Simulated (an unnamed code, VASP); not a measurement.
## MoSe2 in two plane-wave programs

Aim: how closely do two programs agree when they are given the same cell, functional and k mesh? The cell comes out of the VASP series on this material, whose earlier steps may have relaxed, scaled or displaced it; both programs get it as it stands.

Method: plane waves, with VASP 6.6.1 beside it; band structure at HSE06, in the unnamed code.

## 1. Set-up

Symmetry: P6_3/mmc, No. 194, hexagonal system. The conventional cell has a = 3.265 Å, b = 3.265 Å, c = 13.769 Å, α = 90.00°, β = 90.00°, γ = 120.00°. Mo has 6 Se at 2.51 Å nearest. Nearest to Se lie 3 Mo at 2.51 Å. Farther neighbours and most contacts between anions are not listed.

## 2. The unnamed code: band structure, HSE06

The unnamed code runs on its default PAW (the set named soft_2) files.

The same path points are solved in both programs, so levels can be compared one by one.

input.yaml

```yaml
crystal:
  lattice:
    - [3.2649915246, 0.0, 0.0]
    - [-1.6324957624, 2.8275656034, 0.0]
    - [0.0, 0.0, 13.7693062551]
  atoms:
    - { symbol: Mo, position: [0.3333333333, 0.6666666667, 0.25] }
    - { symbol: Mo, position: [0.6666666667, 0.3333333333, 0.75] }
    - { symbol: Se, position: [0.3333333333, 0.6666666667, 0.6292567208] }
    - { symbol: Se, position: [0.6666666667, 0.3333333333, 0.1292567208] }
    - { symbol: Se, position: [0.3333333333, 0.6666666667, 0.8707432792] }
    - { symbol: Se, position: [0.6666666667, 0.3333333333, 0.3707432792] }
hamiltonian:
  xc: { exchange: pbe, correlation: pbe, exx: { coeff: 0.25, omega: 0.2 } }
  pseudopotentials: { kind: paw }
kpoints:
  mp_grid: { grid: [5, 5, 1] }
  band_path:
    path:
      - [0.0, 0.0, 0.0]
      - [0.4, 0.0, 0.0]
      - [0.4, 0.2, 0.0]
      - [0.2, 0.2, 0.0]
      - [0.0, 0.0, 0.1]
      - [0.0, 0.0, 0.5]
      - [0.4, 0.0, 0.5]
      - [0.4, 0.2, 0.5]
      - [0.2, 0.2, 0.5]
      - [0.5, 0.0, 0.4]
      - [0.33333, 0.33333, 0.0]
      - [0.33333, 0.33333, 0.5]
    npoints: 1
scf:
  occupations: { method: gaussian, width: 0.05 }
  n_extra_bands: 9
output:
  forces: true
  stress: true
  eigenvalues: true
  write_density: true
  write_potential: true
  elf: true
  volumetric_format: npy
```

Launch:

```
$ dft run input.yaml --threads 4 --pin off --max-ram 9216MiB --backend cpu --events-out ev --progress --plain --runs-dir out
```

Numbers of over 12 decimals in the logs are rounded to 6 here.

Output:

```text
Warning: output.stress: scf.convergence.dr2_threshold = 1e-7 eV (the SCF's general default) is looser than the 6e-10 eV advised for a printed stress (1e-10 eV for each atom of the cell: 6). What an SCF threshold leaves in a stress goes as its square root, and in the free energy as the threshold itself, and one threshold admits the most on a small cell: [figures from the program's tests cut] Set scf.convergence.dr2_threshold to 6e-10 eV or tighter. The threshold is an SCF's pass mark: one that does not reach it within its budget of iterations ends unconverged, or closes short of it on a stop that the run arms, and scf.convergence.dr2_threshold's page says what that costs each kind of run
Warning: output.stress: scf.exx.energy_threshold = 1e-6 eV is looser than the 6e-8 eV advised for a stress under a hybrid functional (1e-8 eV for each atom of the cell: 6). Every SCF of the exchange loop can meet its threshold on dr2 while the loop round them stops early: no threshold on dr2 bounds what that leaves in the stress. Set scf.exx.energy_threshold to 6e-8 eV or tighter. The threshold is the loop's pass mark: a loop that does not reach it within its budget of cycles ends unconverged, and scf.exx.energy_threshold's page has the law
scf.n_extra_bands = 9 over 46 filled bands (N_el = 92.0): the run solves 55 bands
Engine: dft, x86_64-unknown-linux-gnu
Pseudopotentials: kind: paw
Pseudopotential: Mo, paw, valence charge 14, recommended cutoff 420 eV (normal), Mo.paw
Pseudopotential: Se, paw, valence charge 16, recommended cutoff 420 eV (normal), Se.paw
Functional definition: unnamed
  parameter a_1 = 0.25
  parameter omega_1 = 0.2/angstrom
  exchange = pbe_x + (-a_1)*pbe_x_sr(omega_1) + a_1*exact_x_sr(omega_1)
  correlation = pbe_c
Crystal: 6 atoms, lattice volume = 127.118 Å³
Basis set: ecut = 420 eV, 2519 PW (Γ), exchange–correlation on 48×48×192 points (8 copies of the dense FFT grid, shifted against one another)
Bands: 55, of which v1, the nominal top of the filled ones, is band 46 counted from 1 (45 counted from 0)
Symmetry: 24 space group operations
Space group: P63/mmc (ITA 194), of the structure as read, at distance tolerance 5.0e-5 Å
k-points: 5 of 25
Non-local potential: Mo, projectors of the file, l = 0: 3, l = 1: 2, l = 2: 2, l = 3: 1
Non-local potential: Se, projectors of the file, l = 0: 2, l = 1: 2, l = 2: 3, l = 3: 1
PAW form: soft (Blöchl's): semilocal exchange-correlation on the pseudo side does not see the compensation charge
PAW frozen core: Mo, regenerated for the run's functional, and the local potential with it (the file was generated under x = pbe(κ = 0.804, μ = 0.219515), c = pbe(β = 0.066725))
PAW frozen core: Se, regenerated for the run's functional, and the local potential with it (the file was generated under x = pbe(κ = 0.804, μ = 0.219515), c = pbe(β = 0.066725))
PAW one-centre angular grid: Mo, 590 points (default); XC on 64 Gauss nodes
PAW one-centre angular grid: Se, 590 points (default); XC on 64 Gauss nodes
Initial density: superposition of atomic densities (neutral atoms: chi_scale 0, normalization atom), corrected by the library's trained network
Initial wavefunctions: pseudopotential atomic-orbital guess
Functional: x = pbe(κ = 0.804, μ = 0.219515), c = pbe(β = 0.066725), warm-up for x = pbe(κ = 0.804, μ = 0.219515) + 0.25 (exact − pbe) at short range (hse, ω = 0.2 Å⁻¹), c = pbe(β = 0.066725)
SCF iter   1: F=—  HF=-31792.347842 eV  |F-HF|=—  |Δ(HF+E_count)|=         —  Δρ=5.04e-3  dr2=1.13e-2  ethr=1.77e-3  ⟨swp⟩=6.4  Hψ=1042  notcnv=0
preconditioner: auto → none  [insulator: Δε(μ)=1.200 eV  Ē_g=8.288 eV  σ=0.050 eV  W_gap=1.00  n_scr=40 (ndim 8)  ℏωp=19.8 eV  f_vac=0.121  D(μ)=0.00/eV (n_scr^D=0)]
SCF iter   2: F=—  HF=-31792.357358 eV  |F-HF|=—  |Δ(HF+E_count)|=   9.52e-3  Δρ=2.75e-3  dr2=6.86e-3  ethr=1.22e-5  ⟨swp⟩=3.6  Hψ=653  notcnv=0
SCF iter   3: F=—  HF=-31792.363456 eV  |F-HF|=—  |Δ(HF+E_count)|=   6.10e-3  Δρ=2.98e-3  dr2=3.24e-2  ethr=7.45e-6  ⟨swp⟩=4.0  Hψ=700  notcnv=0  recentre
iter 4 solved again at ethr=4.25e-7 eV; its pass at ethr=7.45e-6 eV (dr2=3.91e-4 eV) is discarded
SCF iter   4: F=—  HF=-31792.360195 eV  |F-HF|=—  |Δ(HF+E_count)|=   3.26e-3  Δρ=8.16e-4  dr2=3.97e-4  ethr=4.25e-7  ⟨swp⟩=3.2  Hψ=1172  notcnv=0
SCF iter   5: F=-31792.360569 eV  HF=-31792.360567 eV  |F-HF|=1.71e-6  |Δ(HF+E_count)|=   3.72e-4  Δρ=8.70e-5  dr2=5.81e-6  ethr=4.25e-7  ⟨swp⟩=3.0  Hψ=577  notcnv=0
SCF 1 stopped early in 5 iterations: F = -31792.360569 eV  dr2 = 5.81e-6
  greatest PAW one-centre occupation: 1.000 electrons in one spin orbital (limit 2), on the Se atom at site 4 (counted from 0), in its partial waves of l = 2
Initial density: handed on by an earlier stage of this run
Initial wavefunctions: those handed on with the density
Functional: x = pbe(κ = 0.804, μ = 0.219515) + 0.25 (exact − pbe) at short range (hse, ω = 0.2 Å⁻¹), c = pbe(β = 0.066725)
[...]
SCF iter   7: F=-31802.328718 eV  HF=-31802.328719 eV  |F-HF|=1.05e-6  |Δ(HF+E_count)|=   2.18e-4  Δρ=3.18e-5  dr2=2.53e-6  ethr=6.31e-8  ⟨swp⟩=4.0  Hψ=645  notcnv=0
SCF 2 stopped early in 7 iterations: F = -31802.328718 eV  dr2 = 2.53e-6
  Residual-converged pass: ⟨swp⟩=3.6  Hψ=934  notcnv=0  max |occ|·‖R‖ = 6.6e-6 eV (tolerance 6.7e-6 eV)  dr2=2.48e-6  dr2_onsite=7.33e-8  max |Δocc| = 5.4e-140
  greatest PAW one-centre occupation: 1.000 electrons in one spin orbital (limit 2), on the Se atom at site 5 (counted from 0), in its partial waves of l = 2
hybrid outer 1: dexx = +2.320e-2 eV, tail = 2.14e-4 eV
Exchange kernel: α = 0.2500, screened, ω = 0.2000 Å⁻¹, Wigner–Seitz truncation, v(0) = 1102.5788 eV·Å³, q-mesh 5×5×1, nearest image of the exchange supercell L = 13.77 Å, pair-density grid 15×15×60, without the augmentation charges, whose exchange is taken in its separable form by FFT convolution over the k-point mesh (sized by the pseudopotential files, 20×20×96 at the most), smooth part of the exact exchange by density-matrix convolution
Frozen-core exchange: fock
SCF iter   1: F=—  HF=-31802.329310 eV  |F-HF|=—  |Δ(HF+E_count)|=         —  Δρ=5.60e-5  dr2=2.57e-6  ethr=1.16e-6  ⟨swp⟩=4.2  Hψ=571  notcnv=0
preconditioner: auto → none  [insulator: Δε(μ)=1.756 eV  Ē_g=9.598 eV  σ=0.050 eV  W_gap=1.00  n_scr=40 (ndim 8)  ℏωp=19.8 eV  f_vac=0.125  D(μ)=0.00/eV (n_scr^D=0)]
SCF iter   2: F=—  HF=-31802.329313 eV  |F-HF|=—  |Δ(HF+E_count)|=   3.31e-6  Δρ=2.80e-5  dr2=6.15e-7  ethr=2.61e-9  ⟨swp⟩=4.0  Hψ=870  notcnv=0
SCF iter   3: F=—  HF=-31802.329313 eV  |F-HF|=—  |Δ(HF+E_count)|=   1.60e-7  Δρ=8.89e-6  dr2=1.90e-7  ethr=4.86e-10  ⟨swp⟩=3.0  Hψ=657  notcnv=0
SCF iter   4: F=—  HF=-31802.329314 eV  |F-HF|=—  |Δ(HF+E_count)|=   9.81e-7  Δρ=4.88e-6  dr2=2.93e-8  ethr=3.40e-11  ⟨swp⟩=4.2  Hψ=968  notcnv=0
SCF iter   5: F=—  HF=-31802.329314 eV  |F-HF|=—  |Δ(HF+E_count)|=   9.17e-9  Δρ=1.10e-6  dr2=2.44e-9  ethr=2.42e-11  ⟨swp⟩=3.0  Hψ=559  notcnv=0
SCF iter   6: F=-31802.329314 eV  HF=-31802.329314 eV  |F-HF|=3.42e-10  |Δ(HF+E_count)|=   1.70e-8  Δρ=7.57e-7  dr2=6.51e-10  ethr=1.71e-12 (applied; sched 1.00e-12)  ⟨swp⟩=4.0  Hψ=708  notcnv=0
SCF 3 converged in 6 iterations: F = -31802.329314 eV  dr2 = 6.51e-10
  Residual-converged pass: ⟨swp⟩=2.4  Hψ=667  notcnv=0  max |occ|·‖R‖ = 7.6e-7 eV (tolerance 7.7e-7 eV)  dr2=6.48e-10  dr2_onsite=1.69e-10  max |Δocc| = 2.5e-144
hybrid outer 2: dexx = +1.509e-6 eV, tail = 7.19e-8 eV, Δε = 1.38e-3 eV (about 5.06e-5 eV left of the loop's levels), ΔF = 1.02e-2 eV/Å (tail 1.76e-3)
Exchange kernel: α = 0.2500, screened, ω = 0.2000 Å⁻¹, Wigner–Seitz truncation, v(0) = 1102.5788 eV·Å³, q-mesh 5×5×1, nearest image of the exchange supercell L = 13.77 Å, pair-density grid 15×15×60, without the augmentation charges, whose exchange is taken in its separable form by FFT convolution over the k-point mesh (sized by the pseudopotential files, 20×20×96 at the most), smooth part of the exact exchange by density-matrix convolution
Frozen-core exchange: fock
SCF iter   1: F=—  HF=-31802.329315 eV  |F-HF|=—  |Δ(HF+E_count)|=         —  Δρ=2.42e-6  dr2=3.11e-9  ethr=3.91e-10  ⟨swp⟩=8.2  Hψ=644  notcnv=0
preconditioner: auto → none  [insulator: Δε(μ)=1.756 eV  Ē_g=9.599 eV  σ=0.050 eV  W_gap=1.00  n_scr=40 (ndim 8)  ℏωp=19.8 eV  f_vac=0.125  D(μ)=0.00/eV (n_scr^D=0)]
SCF iter   2: F=-31802.329315 eV  HF=-31802.329315 eV  |F-HF|=1.96e-10  |Δ(HF+E_count)|=  5.31e-10  Δρ=7.05e-7  dr2=4.36e-10  ethr=3.21e-12  ⟨swp⟩=4.0  Hψ=808  notcnv=0
SCF 4 converged in 2 iterations: F = -31802.329315 eV  dr2 = 4.36e-10
  Residual-converged pass: ⟨swp⟩=3.0  Hψ=429  notcnv=0  max |occ|·‖R‖ = 1.3e-6 eV (tolerance 1.3e-6 eV)  dr2=4.38e-10  dr2_onsite=2.42e-10  max |Δocc| = 8.2e-146
hybrid outer 3: dexx = +1.241e-9 eV, tail = 1.38e-9 eV, Δε = 7.30e-5 eV (about 1.65e-5 eV left of the loop's levels), ΔF = 3.37e-5 eV/Å (tail 1.71e-4)
NSCF: frozen V_eff on 12 k-points
hybrid SCF converged: 3 outer / 15 inner (+5 warm-up), last move |dexx| = 1.24e-9 eV, tail = 1.38e-9 eV
Stability not checked: this state was not tested for a lower state beside it, because the functional holds exact exchange (a hybrid, or Hartree-Fock), whose exchange loop this test does not read (fock_operator; see scf.lower_state_search)
Free energy (F): -31802.329315 eV
Frozen-core exchange: fock
Harris-Foulkes:  -31802.329315 eV  (|F-HF|=1.96e-10)
Internal energy: -31802.329315 eV  (E = F + TS)
E sigma→0 (E₀):  -31802.329315 eV
Fermi energy:    11.811920 eV
--- Per-component energies (eV) ---
  E_band       = -1965.540248
  E_kinetic    = 1355.438676
  E_local      = -13062.607368  (includes V_loc(G=0)·N_el)
  E_nonlocal   = -2101.756581
  E_hartree    = 6178.396053
  E_xc         = -630.054129
  E_vxc        = -680.389474  (∫ρ·V_xc dr)
  E_exx        = -358.479534  (= α·E_x^exact, valence–valence)
  E_paw        = -13846.890829  (= ΣΔE_a)
  E_vpaw       = 883.942948  (= ΣTr[D̂ρ^β])
  E_aug_tail   = -0.002316  (compensation charges beyond the density's cutoff)
  E_ewald      = -9331.210127
  E_core_change = -5.163159  (= ΣΔE_core)
  E_smearing   = -0.000000  (= −TS)
  E_closure    = -0.000000  (closes the sum)
  Σ components = -31802.329315   (vs F -31802.329315, Δ=0.00e0)
--- Forces (eV/Å), atoms counted from 1 ---
  atom   1  Mo    -0.00000000     0.00000000     0.00000000
  atom   2  Mo    -0.00000000    -0.00000000     0.00000000
  atom   3  Se     0.00000000     0.00000000     0.15382332
  atom   4  Se     0.00000000    -0.00000000     0.15382332
  atom   5  Se    -0.00000000     0.00000000    -0.15382332
  atom   6  Se    -0.00000000    -0.00000000    -0.15382332
  max |Σ_I F_I| component: 2.08e-17 eV/Å
--- Stress (GPa, compression-positive) ---
        0.932399       0.000000       0.000000
        0.000000       0.932399       0.000000
        0.000000       0.000000      -0.466377
  P = ⅓ Tr σ = 0.4661 GPa (4.661 kbar)
--- Band table (eV; the first three rows and the last of 5) ---
  k-point 0: bands = [... 42 lower, 9.5759, 9.5858, 10.0146, 10.9354, 14.5039, 14.5039, 14.5355, 14.5355, ... 5 higher]
  k-point 1: bands = [... 42 lower, 9.2095, 9.8419, 9.9270, 10.2134, 13.1746, 13.7916, 13.8506, 13.9734, ... 5 higher]
  k-point 2: bands = [... 42 lower, 9.6170, 9.7890, 9.8834, 9.9728, 13.4322, 13.4701, 13.4868, 13.8970, ... 5 higher]
  k-point 4: bands = [... 42 lower, 8.3787, 8.6257, 10.5288, 10.6492, 13.1908, 13.2803, 14.1585, 14.3268, ... 5 higher]
```

It took 78 s on 4 threads of Intel Xeon Platinum 8259CL at 2.50GHz (Skylake/Cascade Lake), shared host; peak memory 1.2 GiB; 4.4 min of CPU time.

Reading the cycles: dr2 is the Hartree energy of the density residual (eV), the measure of convergence; HF is the Harris–Foulkes estimate of the energy, which meets the free energy F at convergence.

[end of part 1 of 2]

[Lines on the potential files, build, host, timing and source positions are cut from VASP's logs without a mark.]

[Logs are printed without paths, hosts, clocks, repeated set-up lines and the standing remarks that a program may print on its own settings, such as how far it seeks lower states.]

[Hosts, paths, dates, database ids (printed as entryN), source tags and the programs' standing remarks are cut or masked in the printed files.]
